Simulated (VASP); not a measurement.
# LuHg (Pm-3m) in VASP: notebook

The runs below take LuHg through single point, with BLYP, PBEsol.

Program: VASP 6.6.1. These are calculated values, not measurements. Logs are shortened: lines on timing, memory, paths and dates and some standing lists are left out, and cuts for length are marked.

### Step 1. The cell of the first run

The structure is cubic, space group Pm-3m (No. 221). The conventional cell has a = 3.607 Å, b = 3.607 Å, c = 3.607 Å, α = 90.00°, β = 90.00°, γ = 90.00°. Lu (site symmetry m-3m) has 8 Hg at 3.12 Å and 6 Lu at 3.61 Å within 4.1 Å. Within 4.1 Å of Hg (site symmetry m-3m) lie 8 Lu at 3.12 Å and 6 Hg at 3.61 Å.

### Step 2. Single point, BLYP

INCAR

```
SYSTEM = LuHg
  PREC = Accurate
  ENCUT = 520
  EDIFF = 1E-7
  ISMEAR = -1
  SIGMA = 0.05
  LREAL = .FALSE.
  LASPH = .TRUE.
  NELM = 100
  ALGO = Normal
  ISIF = 2
  LWAVE = .FALSE.
  LCHARG = .FALSE.
  GGA = B5
  ALDAX = 1.0
  AGGAX = 1.0
  AGGAC = 1.0
  ALDAC = 0.0
  NBANDS = 26
```

KPOINTS

```
regular mesh
0
G
  9 9 9
  0 0 0
```

POSCAR

```
LuHg
1.0
    3.6070000000      0.0000000000      0.0000000000
    0.0000000000      3.6070000000      0.0000000000
    0.0000000000      0.0000000000      3.6070000000
Lu Hg
1 1
Direct
    0.5000000000      0.5000000000      0.5000000000
    0.0000000000      0.0000000000      0.0000000000
```

Potentials or basis: VASP PAW PBE potentials, release 64 (Lu, Hg).

On the command line:

```bash
$ cat potpaw_PBE.64/Lu/POTCAR potpaw_PBE.64/Hg/POTCAR > POTCAR
$ mpirun -np 1 vasp_std > vasp.out
```

OUTCAR:

```text
SYSTEM = LuHg
   PREC = Accurate
   ENCUT = 520
   EDIFF = 1E-7
   ISMEAR = -1
   LREAL = .FALSE.
   LASPH = .TRUE.
   NELM = 100
   ISIF = 2
   GGA = B5

 ion  position               nearest neighbor table
   1  0.500  0.500  0.500-   2 3.12   2 3.12   2 3.12   2 3.12   2 3.12   2 3.12   2 3.12   2 3.12

   2  0.000  0.000  0.000-   1 3.12   1 3.12   1 3.12   1 3.12   1 3.12   1 3.12   1 3.12   1 3.12

  LATTYP: Found a simple cubic cell.
 ALAT       =     3.6070000000

  Lattice vectors:

 A1 = (   3.6070000000,   0.0000000000,   0.0000000000)
 A2 = (   0.0000000000,   3.6070000000,   0.0000000000)
 A3 = (   0.0000000000,   0.0000000000,   3.6070000000)

Analysis of symmetry for initial positions (statically):
=====================================================================
 Subroutine PRICEL returns:
 Original cell was already a primitive cell.

 Routine SETGRP: Setting up the symmetry group for a
 simple cubic supercell.

 Subroutine GETGRP returns: Found 48 space group operations
 (whereof 48 operations were pure point group operations)
 out of a pool of 48 trial point group operations.

The static configuration has the point symmetry O_h .

Analysis of symmetry for dynamics (positions and initial velocities):
=====================================================================
 Subroutine PRICEL returns:
 Original cell was already a primitive cell.

 Routine SETGRP: Setting up the symmetry group for a
 simple cubic supercell.

 Subroutine GETGRP returns: Found 48 space group operations
 (whereof 48 operations were pure point group operations)
 out of a pool of 48 trial point group operations.

The dynamic configuration has the point symmetry O_h .

 Subroutine INISYM returns: Found 48 space group operations
 (whereof 48 operations are pure point group operations),
 and found     1 'primitive' translations

----------------------------------------------------------------------------------------

                                     Primitive cell

  volume of cell :      46.9287

  direct lattice vectors                    reciprocal lattice vectors
     3.607000000  0.000000000  0.000000000     0.277238703  0.000000000  0.000000000
     0.000000000  3.607000000  0.000000000     0.000000000  0.277238703  0.000000000
     0.000000000  0.000000000  3.607000000     0.000000000  0.000000000  0.277238703

  length of vectors
     3.607000000  3.607000000  3.607000000     0.277238703  0.277238703  0.277238703

  position of ions in fractional coordinates (direct lattice)
     0.500000000  0.500000000  0.500000000
     0.000000000  0.000000000  0.000000000

  ion indices of the primitive-cell ions
   primitive index   ion index
                 1           1
                 2           2

----------------------------------------------------------------------------------------

 KPOINTS: regular mesh

Automatic generation of k-mesh.
 Grid dimensions read from file:
 generate k-points for:    9    9    9

 Generating k-lattice:

  Cartesian coordinates                     Fractional coordinates (reciprocal lattice)
     0.030804300  0.000000000  0.000000000     0.111111111  0.000000000  0.000000000
     0.000000000  0.030804300  0.000000000     0.000000000  0.111111111  0.000000000
     0.000000000  0.000000000  0.030804300     0.000000000  0.000000000  0.111111111

  Length of vectors
     0.030804300  0.030804300  0.030804300

  Shift w.r.t. Gamma in fractional coordinates (k-lattice)
     0.000000000  0.000000000  0.000000000

 Subroutine IBZKPT returns following result:
 ===========================================

 Found     35 irreducible k-points:

 Following reciprocal coordinates:
            Coordinates               Weight
  0.000000  0.000000  0.000000      1.000000
  0.111111  0.000000  0.000000      6.000000
  0.222222  0.000000  0.000000      6.000000
  0.333333  0.000000  0.000000      6.000000
  0.444444  0.000000  0.000000      6.000000
  0.111111  0.111111  0.000000     12.000000
[... 16 lines left out ...]
  0.333333  0.333333  0.111111     24.000000
  0.444444  0.333333  0.111111     48.000000
 [... further k-points ...]
   k-points           NKPTS =     35   k-points in BZ     NKDIM =     35   number of bands    NBANDS=     26
   number of dos      NEDOS =    301   number of ions     NIONS =      2
   total plane-waves  NPLWV =  21952
   dimension x,y,z NGX =    28 NGY =   28 NGZ =   28
   dimension x,y,z NGXF=    56 NGYF=   56 NGZF=   56
   ions per type =               1   1
   NGX,Y,Z   is equivalent  to a cutoff of  12.91, 12.91, 12.91 a.u.
   NGXF,Y,Z  is equivalent  to a cutoff of  25.81, 25.81, 25.81 a.u.
 SYSTEM =  LuHg
   PREC   = accura    normal or accurate (medium, high low for compatibility)
   ISTART =      0    job   : 0-new  1-cont  2-samecut
   ICHARG =      2    charge: 1-file 2-atom 10-const
   ISPIN  =      1    spin polarized calculation?
   LNONCOLLINEAR =      F non collinear calculations
   LSORBIT =      F    spin-orbit coupling
   LASPH  =      T    aspherical Exc in radial PAW
   ENCUT  =  520.0 eV  38.22 Ry    6.18 a.u.   6.71  6.71  6.71*2*pi/ulx,y,z
   NELM   =    100;   NELMIN=  2; NELMDL= -5     # of ELM steps
   EDIFF  = 0.1E-06   stopping-criterion for ELM
   LREAL  =      F    real-space projection
   EDIFFG = 0.1E-05   stopping-criterion for IOM
   NSW    =      0    number of steps for IOM
   IBRION =     -1    ionic relax: 0-MD 1-quasi-New 2-CG
   NFREE  =      0    steps in history (QN), initial steepest desc. (CG)
   ISIF   =      2    stress and relaxation
   ISYM   =      2    0-nonsym 1-usesym 2-fastsym
   POTIM  = 0.5000    time-step for ionic-motion
   TEBEG  =    0.0;   TEEND  =   0.0 temperature during run
   PSTRESS=    0.0 pullay stress
   NELECT =      37.0000    total number of electrons
   NUPDOWN=      -1.0000    fix difference up-down
   EMIN   =  10.00;   EMAX   =-10.00  energy-range for DOS
   EFERMI =   0.00;   METHOD = LEGACY
   ISMEAR =    -1;   SIGMA  =   0.05  broadening in eV -4-tet -1-fermi 0-gaus
   EFERMI_NEDOS =   21; number of points for ismear=-14 and -15
   IALGO  =     38    algorithm
   IMIX   =      4    mixing-type and parameters
     AMIX     =   0.40;   BMIX     =  1.00
     AMIX_MAG =   1.60;   BMIX_MAG =  1.00
  volume/ion in A,a.u.               =      23.46       158.35
  Fermi-wavevector in a.u.,A,eV,Ry     =   1.512386  2.857995 31.120754  2.287311
  Thomas-Fermi vector in A             =   2.622317
   LORBIT       =      0    0 simple, 1 ext, 2 COOP (PROOUT), +10 PAW based schemes
   GGA     = B5    functional components
   LHFCALC =     F    Hartree Fock is set to
   AEXX    =    0.0000 exact exchange contribution
   IVDW    =     0    specifies the selected vdW correction
   LEPSILON=     F    determine dielectric tensor
   LRPA    =     F    only Hartree local field effects (RPA)
 non-spin polarized calculation
  energy-cutoff  :      520.00
  volume of cell :       46.93
 maximum number of plane-waves:      1281
 NGX is ok and might be reduce to    28
   NGX = 13   NGY = 13   NGZ = 13

 number of electron      37.0000006 magnetization

 Free energy of the ion-electron system (eV)
  ---------------------------------------------------
  ext. energy  EPLUGINS =         0.00000000
  ---------------------------------------------------
  free energy    TOTEN  =        -3.87772705 eV

  energy without entropy =       -3.86605980  energy(sigma->0) =       -3.87189343

 E-fermi :   4.2425     XC(G=0): -10.8356

 val. band max:        4.2258676089   @ k =   0.2222   0.2222   0.1111
 cond. band min:       4.3318394245   @ k =   0.3333   0.2222   0.1111
 fundamental gap:      0.1059718155
 Fermi energy:         4.2425324075

 k-point     1 :       0.0000    0.0000    0.0000
  band No.  band energies     occupation
      1     -52.5715      2.00000
      2     -23.3741      2.00000
      3     -23.3741      2.00000
      4     -23.3741      2.00000
      5      -4.5514      2.00000
      6      -3.8853      2.00000
[... 18 lines left out ...]
     25       8.7756      0.00000
     26      11.3849      0.00000

 k-point     2 :       0.1111    0.0000    0.0000
  band No.  band energies     occupation
      1     -52.5709      2.00000
      2     -23.3959      2.00000
      3     -23.3726      2.00000
      4     -23.3726      2.00000
      5      -4.3653      2.00000
      6      -3.8684      2.00000
[... 18 lines left out ...]
     25       9.9867      0.00000
     26      12.4902      0.00000

 k-point     3 :       0.2222    0.0000    0.0000
  band No.  band energies     occupation
      1     -52.5692      2.00000
      2     -23.4509      2.00000
      3     -23.3689      2.00000
      4     -23.3689      2.00000
      5      -3.9189      2.00000
      6      -3.8253      2.00000
[... 18 lines left out ...]
     25      11.5018      0.00000
     26      13.7762      0.00000

 k-point     4 :       0.3333    0.0000    0.0000
  band No.  band energies     occupation
      1     -52.5673      2.00000
      2     -23.5124      2.00000
      3     -23.3647      2.00000
      4     -23.3647      2.00000
      5      -3.7755      2.00000
      6      -3.6452      2.00000
[... 18 lines left out ...]
     25      13.1488      0.00000
     26      14.1661      0.00000

 k-point     5 :       0.4444    0.0000    0.0000
  band No.  band energies     occupation
      1     -52.5660      2.00000
      2     -23.5522      2.00000
      3     -23.3619      2.00000
      4     -23.3619      2.00000
      5      -3.7425      2.00000
      6      -3.5255      2.00000
[... 18 lines left out ...]
     25      14.3689      0.00000
     26      14.9123      0.00000

 k-point     6 :       0.1111    0.1111    0.0000
  band No.  band energies     occupation
      1     -52.5702      2.00000
      2     -23.3961      2.00000
      3     -23.3924      2.00000
      4     -23.3711      2.00000
      5      -4.1918      2.00000
      6      -3.8234      2.00000
[... 427 lines left out ...]
 k-point    21 :       0.3333    0.2222    0.1111
  band No.  band energies     occupation
      1     -52.5644      2.00000
      2     -23.4997      2.00000
      3     -23.4339      2.00000
      4     -23.3780      2.00000
      5      -3.6700      2.00000
      6      -3.6087      2.00000
[... 18 lines left out ...]
     25      12.8813      0.00000
     26      13.5524      0.00000

 k-point    22 :       0.4444    0.2222    0.1111
  band No.  band energies     occupation
      1     -52.5632      2.00000
      2     -23.5376      2.00000
      3     -23.4298      2.00000
      4     -23.3746      2.00000
      5      -3.6953      2.00000
      6      -3.6117      2.00000
[... 18 lines left out ...]
     25      12.1023      0.00000
     26      13.6382      0.00000

 k-point    23 :       0.3333    0.3333    0.1111
  band No.  band energies     occupation
      1     -52.5626      2.00000
      2     -23.4942      2.00000
      3     -23.4886      2.00000
      4     -23.3724      2.00000
      5      -3.7735      2.00000
      6      -3.6177      2.00000
[... 18 lines left out ...]
     25      11.8498      0.00000
     26      13.3452      0.00000

 k-point    24 :       0.4444    0.3333    0.1111
  band No.  band energies     occupation
      1     -52.5614      2.00000
      2     -23.5285      2.00000
      3     -23.4861      2.00000
      4     -23.3687      2.00000
      5      -3.8455      2.00000
      6      -3.6220      2.00000
[... 18 lines left out ...]
     25      10.8698      0.00000
     26      13.5009      0.00000

 [... further k-points ...]
[... 5 lines left out ...]
  --------------------------------------------------------------------------------------
  -------------------------------------------------------------------------------------
  Total        2.1324072      2.1324072      2.1324072     -0.0000000     -0.0000000      0.0000000
  in kB       72.8018308     72.8018308     72.8018308     -0.0000000     -0.0000000      0.0000000
  external PRESSURE =      72.8018308 kB  Pullay stress =       0.0000000 kB

 VOLUME and BASIS-vectors are now :
 -----------------------------------------------------------------------------
  energy-cutoff  :      520.00
  volume of cell :       46.93
      direct lattice vectors                 reciprocal lattice vectors
     3.607000000  0.000000000  0.000000000     0.277238703  0.000000000  0.000000000
     0.000000000  3.607000000  0.000000000     0.000000000  0.277238703  0.000000000
     0.000000000  0.000000000  3.607000000     0.000000000  0.000000000  0.277238703

 POSITION                                       TOTAL-FORCE (eV/Angst)
 -----------------------------------------------------------------------------------
      1.80350      1.80350      1.80350         0.000000      0.000000      0.000000
      0.00000      0.00000      0.00000         0.000000      0.000000      0.000000
 -----------------------------------------------------------------------------------
    total drift:                                0.000000      0.000000      0.000000

  FREE ENERGIE OF THE ION-ELECTRON SYSTEM (eV)
  ---------------------------------------------------
  free  energy   TOTEN  =        -3.8777270518 eV

  energy  without entropy=       -3.8660598002  energy(sigma->0) =       -3.87189343
```

It took 1.8 min on 1 thread of AMD EPYC, shared host; peak memory 0.17 GiB.

Results:

```yaml
Free_energy: -3.8777 eV
Pressure: 7.3 GPa
Band_gap_on_the_k_mesh: zero (an odd number of electrons rules out a gap without spin polarisation)
```

Caveat: the cell stands under pressure; the PAW data sets were made with another functional, which shifts forces and pressure a little; spin-orbit coupling is left out, which moves the levels of the heavy elements.

### Step 3. Single point, PBEsol

INCAR

```
SYSTEM = LuHg
PREC = Accurate ; ENCUT = 520
EDIFF = 1E-7 ; ISMEAR = -1
SIGMA = 0.05 ; LREAL = .False.
LASPH = .True. ; NELM = 60
ALGO = Normal ; ISIF = 2
LWAVE = .False. ; LCHARG = .True.
GGA = PS ; LELF = .True.
LVHAR = .True. ; NBANDS = 26
```

KPOINTS

```
regular mesh
0
Gamma
  9 9 9
  0 0 0
```

POSCAR is that of step 2.

Potentials or basis: VASP PAW PBE potentials, release 64 (Lu, Hg).

On the command line:

```bash
$ cat potpaw_PBE.64/Lu/POTCAR potpaw_PBE.64/Hg/POTCAR > POTCAR
$ mpirun -np 1 vasp_std > vasp.out
```

It took 72 s on 1 thread of AMD EPYC, shared host; peak memory 0.17 GiB.

The run converged. Its results:

| Quantity | Value |
| --- | --- |
| Free energy | -6.5983 eV |
| Pressure | -0.9 GPa |
| Band gap on the k mesh | zero (an odd number of electrons rules out a gap without spin polarisation) |

Levels at points of the mesh, in eV from the Fermi level:
```csv
k point,band 16,band 17,band 18,band 19,band 20,band 21,band 22,band 23
"(0.00, 0.00, 0.00)",-5.52,-5.50,0.45,0.45,4.44,4.44,4.44,4.52
```

Caveat: the PAW data sets were made with another functional, which shifts forces and pressure a little; spin-orbit coupling is left out, which moves the levels of the heavy elements.
